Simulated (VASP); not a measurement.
# LiF (P6_3mc) in VASP: notebook

The runs below take LiF through single point, relaxation of the atoms, with LDA.

Everything below comes from runs of VASP 6.6.1. Logs are shortened: lines on timing, memory, paths and dates and some standing lists are left out, and cuts for length are marked.

### Step 1. The cell of the first run

The structure is hexagonal, space group P6_3mc (No. 186). Conventional cell: a = 3.031 Å, b = 3.031 Å, c = 4.678 Å, α = 90.00°, β = 90.00°, γ = 120.00°. Within 2.4 Å of Li (site symmetry 3m) lie 4 F at 1.82 to 1.83 Å. Within 2.4 Å of F (site symmetry 3m) lie 4 Li at 1.82 to 1.83 Å.

### Step 2. Single point, LDA (strain zz of +0.005, then relaxed in part)

File INCAR:

```
SYSTEM = LiF
  PREC = Accurate
  ENCUT = 520
  EDIFF = 1E-7
  ISMEAR = 0
  SIGMA = 0.01
  LREAL = .False.
  LASPH = .True.
  NELM = 100
  ALGO = Normal
  ISIF = 2
  LWAVE = .False.
  LCHARG = .False.
  NBANDS = 18
```

File KPOINTS:

```
Automatic mesh
0
Gamma
  9 9 4
  0 0 0
```

File POSCAR:

```
LiF
1.0
    3.0305173268      0.0000000000      0.0000000000
   -1.5152586634      2.6245049916      0.0000000000
    0.0000000000      0.0000000000      4.6778603120
Li F
2 2
Direct
    0.3333333333      0.6666666667      0.3833536910
    0.6666666667      0.3333333333      0.8833536910
    0.3333333333      0.6666666667      0.9916443090
    0.6666666667      0.3333333333      0.4916443090
```

Potentials or basis: VASP PAW LDA potentials, release 64 (Li_sv, F).

The run is started by

```sh
$ cat potpaw_LDA.64/Li_sv/POTCAR potpaw_LDA.64/F/POTCAR > POTCAR
$ mpirun -np 1 vasp_std > vasp.out
```

OUTCAR:

```text
SYSTEM = LiF
   PREC = Accurate
   ENCUT = 520
   EDIFF = 1E-7
   ISMEAR = 0
   LREAL = .False.
   LASPH = .True.
   NELM = 100
   ISIF = 2

 ion  position               nearest neighbor table
   1  0.333  0.667  0.383-   4 1.82   4 1.82   4 1.82   3 1.83
   2  0.667  0.333  0.883-   3 1.82   3 1.82   3 1.82   4 1.83
   3  0.333  0.667  0.992-   2 1.82   2 1.82   2 1.82   1 1.83
   4  0.667  0.333  0.492-   1 1.82   1 1.82   1 1.82   2 1.83

  LATTYP: Found a hexagonal cell.
 ALAT       =     3.0305173268
 C/A-ratio  =     1.5435847440

  Lattice vectors:

 A1 = (   3.0305173268,   0.0000000000,   0.0000000000)
 A2 = (  -1.5152586634,   2.6245049916,   0.0000000000)
 A3 = (   0.0000000000,   0.0000000000,   4.6778603120)

Analysis of symmetry for initial positions (statically):
=====================================================================
 Subroutine PRICEL returns:
 Original cell was already a primitive cell.

 Routine SETGRP: Setting up the symmetry group for a
 hexagonal supercell.

 Subroutine GETGRP returns: Found 12 space group operations
 (whereof  6 operations were pure point group operations)
 out of a pool of 24 trial point group operations.

The static configuration has the point symmetry C_3v.
 The point group associated with its full space group is C_6v.

Analysis of symmetry for dynamics (positions and initial velocities):
=====================================================================
 Subroutine PRICEL returns:
 Original cell was already a primitive cell.

 Routine SETGRP: Setting up the symmetry group for a
 hexagonal supercell.

 Subroutine GETGRP returns: Found 12 space group operations
 (whereof  6 operations were pure point group operations)
 out of a pool of 24 trial point group operations.

The dynamic configuration has the point symmetry C_3v.
 The point group associated with its full space group is C_6v.

 Subroutine INISYM returns: Found 12 space group operations
 (whereof  6 operations are pure point group operations),
 and found     1 'primitive' translations

----------------------------------------------------------------------------------------

                                     Primitive cell

  volume of cell :      37.2059

  direct lattice vectors                    reciprocal lattice vectors
     3.030517327  0.000000000  0.000000000     0.329976665  0.190512116  0.000000000
    -1.515258663  2.624504992  0.000000000     0.000000000  0.381024232  0.000000000
     0.000000000  0.000000000  4.677860312     0.000000000  0.000000000  0.213772950

  length of vectors
     3.030517327  3.030517327  4.677860312     0.381024232  0.381024232  0.213772950

  position of ions in fractional coordinates (direct lattice)
     0.333333333  0.666666667  0.383353691
     0.666666667  0.333333333  0.883353691
     0.333333333  0.666666667  0.991644309
     0.666666667  0.333333333  0.491644309

  ion indices of the primitive-cell ions
   primitive index   ion index
                 1           1
                 2           2
                 3           3
                 4           4

----------------------------------------------------------------------------------------

 KPOINTS: Automatic mesh

Automatic generation of k-mesh.
 Grid dimensions read from file:
 generate k-points for:    9    9    4

 Generating k-lattice:

  Cartesian coordinates                     Fractional coordinates (reciprocal lattice)
     0.036664074  0.021168013  0.000000000     0.111111111  0.000000000  0.000000000
     0.000000000  0.042336026  0.000000000     0.000000000  0.111111111  0.000000000
     0.000000000  0.000000000  0.053443238     0.000000000  0.000000000  0.250000000

  Length of vectors
     0.042336026  0.042336026  0.053443238

  Shift w.r.t. Gamma in fractional coordinates (k-lattice)
     0.000000000  0.000000000  0.000000000

 Subroutine IBZKPT returns following result:
 ===========================================

 Found     36 irreducible k-points:

 Following reciprocal coordinates:
            Coordinates               Weight
  0.000000  0.000000  0.000000      1.000000
  0.111111 -0.000000  0.000000      6.000000
  0.222222  0.000000  0.000000      6.000000
  0.333333  0.000000  0.000000      6.000000
  0.444444  0.000000  0.000000      6.000000
  0.111111  0.111111  0.000000      6.000000
[... 16 lines left out ...]
  0.333333  0.222222  0.250000     24.000000
  0.333333  0.333333  0.250000      4.000000
 [... further k-points ...]
   k-points           NKPTS =     36   k-points in BZ     NKDIM =     36   number of bands    NBANDS=     18
   number of dos      NEDOS =    301   number of ions     NIONS =      4
   total plane-waves  NPLWV =  20736
   dimension x,y,z NGX =    24 NGY =   24 NGZ =   36
   dimension x,y,z NGXF=    48 NGYF=   48 NGZF=   72
   ions per type =               2   2
   NGX,Y,Z   is equivalent  to a cutoff of  13.17, 13.17, 12.79 a.u.
   NGXF,Y,Z  is equivalent  to a cutoff of  26.33, 26.33, 25.59 a.u.
 SYSTEM =  LiF
   PREC   = accura    normal or accurate (medium, high low for compatibility)
   ISTART =      0    job   : 0-new  1-cont  2-samecut
   ICHARG =      2    charge: 1-file 2-atom 10-const
   ISPIN  =      1    spin polarized calculation?
   LNONCOLLINEAR =      F non collinear calculations
   LSORBIT =      F    spin-orbit coupling
   LASPH  =      T    aspherical Exc in radial PAW
   ENCUT  =  520.0 eV  38.22 Ry    6.18 a.u.   5.63  5.63  8.70*2*pi/ulx,y,z
   NELM   =    100;   NELMIN=  2; NELMDL= -5     # of ELM steps
   EDIFF  = 0.1E-06   stopping-criterion for ELM
   LREAL  =      F    real-space projection
   EDIFFG = 0.1E-05   stopping-criterion for IOM
   NSW    =      0    number of steps for IOM
   IBRION =     -1    ionic relax: 0-MD 1-quasi-New 2-CG
   NFREE  =      0    steps in history (QN), initial steepest desc. (CG)
   ISIF   =      2    stress and relaxation
   ISYM   =      2    0-nonsym 1-usesym 2-fastsym
   POTIM  = 0.5000    time-step for ionic-motion
   TEBEG  =    0.0;   TEEND  =   0.0 temperature during run
   PSTRESS=    0.0 pullay stress
   NELECT =      20.0000    total number of electrons
   NUPDOWN=      -1.0000    fix difference up-down
   EMIN   =  10.00;   EMAX   =-10.00  energy-range for DOS
   EFERMI =   0.00;   METHOD = LEGACY
   ISMEAR =     0;   SIGMA  =   0.01  broadening in eV -4-tet -1-fermi 0-gaus
   EFERMI_NEDOS =   21; number of points for ismear=-14 and -15
   IALGO  =     38    algorithm
   IMIX   =      4    mixing-type and parameters
     AMIX     =   0.40;   BMIX     =  1.00
     AMIX_MAG =   1.60;   BMIX_MAG =  1.00
  volume/ion in A,a.u.               =       9.30        62.77
  Fermi-wavevector in a.u.,A,eV,Ry     =   1.331111  2.515436 24.107580  1.771857
  Thomas-Fermi vector in A             =   2.460147
   LORBIT       =      0    0 simple, 1 ext, 2 COOP (PROOUT), +10 PAW based schemes
   GGA     = CA    functional components
   LHFCALC =     F    Hartree Fock is set to
   AEXX    =    0.0000 exact exchange contribution
   IVDW    =     0    specifies the selected vdW correction
   LEPSILON=     F    determine dielectric tensor
   LRPA    =     F    only Hartree local field effects (RPA)
 non-spin polarized calculation
 Gauss-broadening in eV      SIGMA  =   0.01
  energy-cutoff  :      520.00
  volume of cell :       37.21
 maximum number of plane-waves:      1019
 NGX is ok and might be reduce to    24
   NGX = 11   NGY = 11   NGZ = 17

 number of electron      20.0000005 magnetization

 Free energy of the ion-electron system (eV)
  ---------------------------------------------------
  ext. energy  EPLUGINS =         0.00000000
  ---------------------------------------------------
  free energy    TOTEN  =       -20.81005042 eV

  energy without entropy =      -20.81005042  energy(sigma->0) =      -20.81005042

 E-fermi :  -2.3436     XC(G=0):  -9.8484

 val. band max:       -2.4099413921   @ k =   0.0000   0.0000   0.0000
 cond. band min:       5.3951864560   @ k =   0.0000   0.0000   0.0000
 fundamental gap:      7.8051278481
 Fermi energy:        -2.3435740777

 k-point     1 :       0.0000    0.0000    0.0000
  band No.  band energies     occupation
      1     -41.6031      2.00000
      2     -41.5365      2.00000
      3     -21.5790      2.00000
      4     -21.2823      2.00000
      5      -4.9152      2.00000
      6      -3.0151      2.00000
[... 10 lines left out ...]
     17      17.2040      0.00000
     18      18.3231      0.00000

 k-point     2 :       0.1111   -0.0000    0.0000
  band No.  band energies     occupation
      1     -41.5973      2.00000
      2     -41.5345      2.00000
      3     -21.5622      2.00000
      4     -21.2818      2.00000
      5      -4.8462      2.00000
      6      -3.1534      2.00000
[... 10 lines left out ...]
     17      17.4267      0.00000
     18      18.2153      0.00000

 k-point     3 :       0.2222    0.0000    0.0000
  band No.  band energies     occupation
      1     -41.5821      2.00000
      2     -41.5295      2.00000
      3     -21.5155      2.00000
      4     -21.2805      2.00000
      5      -4.6694      2.00000
      6      -3.5504      2.00000
[... 10 lines left out ...]
     17      17.5287      0.00000
     18      17.8693      0.00000

 k-point     4 :       0.3333    0.0000    0.0000
  band No.  band energies     occupation
      1     -41.5632      2.00000
      2     -41.5253      2.00000
      3     -21.4532      2.00000
      4     -21.2862      2.00000
      5      -4.5614      2.00000
      6      -3.8754      2.00000
[... 375 lines left out ...]
      4     -21.3132      2.00000
      5      -4.3408      2.00000
      6      -4.2474      2.00000
[... 10 lines left out ...]
     17      17.7711      0.00000
     18      18.5274      0.00000

 k-point    23 :       0.3333    0.2222    0.2500
  band No.  band energies     occupation
      1     -41.5386      2.00000
      2     -41.5281      2.00000
      3     -21.3661      2.00000
      4     -21.3218      2.00000
      5      -4.6017      2.00000
      6      -4.0554      2.00000
[... 10 lines left out ...]
     17      17.2916      0.00000
     18      18.9366      0.00000

 k-point    24 :       0.3333    0.3333    0.2500
  band No.  band energies     occupation
      1     -41.5314      2.00000
      2     -41.5314      2.00000
      3     -21.3384      2.00000
      4     -21.3384      2.00000
      5      -4.6567      2.00000
      6      -3.8520      2.00000
[... 10 lines left out ...]
     17      16.9418      0.00000
     18      19.0685      0.00000

 [... further k-points ...]
[... 5 lines left out ...]
  --------------------------------------------------------------------------------------
  -------------------------------------------------------------------------------------
  Total       -0.1005548     -0.1005548     -0.1168954      0.0000000      0.0000000      0.0000000
  in kB       -4.3301392     -4.3301392     -5.0338091      0.0000000      0.0000000      0.0000000
  external PRESSURE =      -4.5646959 kB  Pullay stress =       0.0000000 kB

 VOLUME and BASIS-vectors are now :
 -----------------------------------------------------------------------------
  energy-cutoff  :      520.00
  volume of cell :       37.21
      direct lattice vectors                 reciprocal lattice vectors
     3.030517327  0.000000000  0.000000000     0.329976665  0.190512116  0.000000000
    -1.515258663  2.624504992  0.000000000     0.000000000  0.381024232  0.000000000
     0.000000000  0.000000000  4.677860312     0.000000000  0.000000000  0.213772950

 POSITION                                       TOTAL-FORCE (eV/Angst)
 -----------------------------------------------------------------------------------
     -0.00000      1.74967      1.79328        -0.000000      0.000000      0.002458
      1.51526      0.87483      4.13221         0.000000     -0.000000      0.002458
     -0.00000      1.74967      4.63877         0.000000     -0.000000     -0.002458
      1.51526      0.87483      2.29984        -0.000000     -0.000000     -0.002458
 -----------------------------------------------------------------------------------
    total drift:                               -0.000000     -0.000000     -0.001471

  FREE ENERGIE OF THE ION-ELECTRON SYSTEM (eV)
  ---------------------------------------------------
  free  energy   TOTEN  =       -20.8100504153 eV

  energy  without entropy=      -20.8100504153  energy(sigma->0) =      -20.81005042
```

Run time: 31 s. Hardware: 1 thread of AMD EPYC 7R43 (Zen 3), shared host; peak memory 0.1 GiB.

Results:

```
Free energy            : -20.8101 eV
Band gap on the k mesh : 7.81 eV, direct
```

Forces in eV/Å, atoms in the order of the input:
```
Li   0.000  0.000  0.002
Li   0.000  0.000  0.002
F    0.000  0.000 -0.002
F    0.000  0.000 -0.002
```

Levels at points of the mesh, in eV from the valence-band top:
```tsv
k point	band 7	band 8	band 9	band 10	band 11	band 12	band 13	band 14
(0.00, 0.00, 0.00)	-0.61	-0.22	-0.22	0.00	7.81	12.18	15.64	18.41
(0.00, 0.00, 0.50)	-0.41	-0.41	-0.41	-0.41	9.56	9.56	17.85	17.85
```

Caveat: the cell differs from its parent crystal (strain zz of +0.005, then relaxed in part); the cutoff is under 1.25 times the usual one of these potentials, so pressure, stress and relaxed cells hold a basis-set (Pulay) error.

(Part 1 of 2 ends here.)
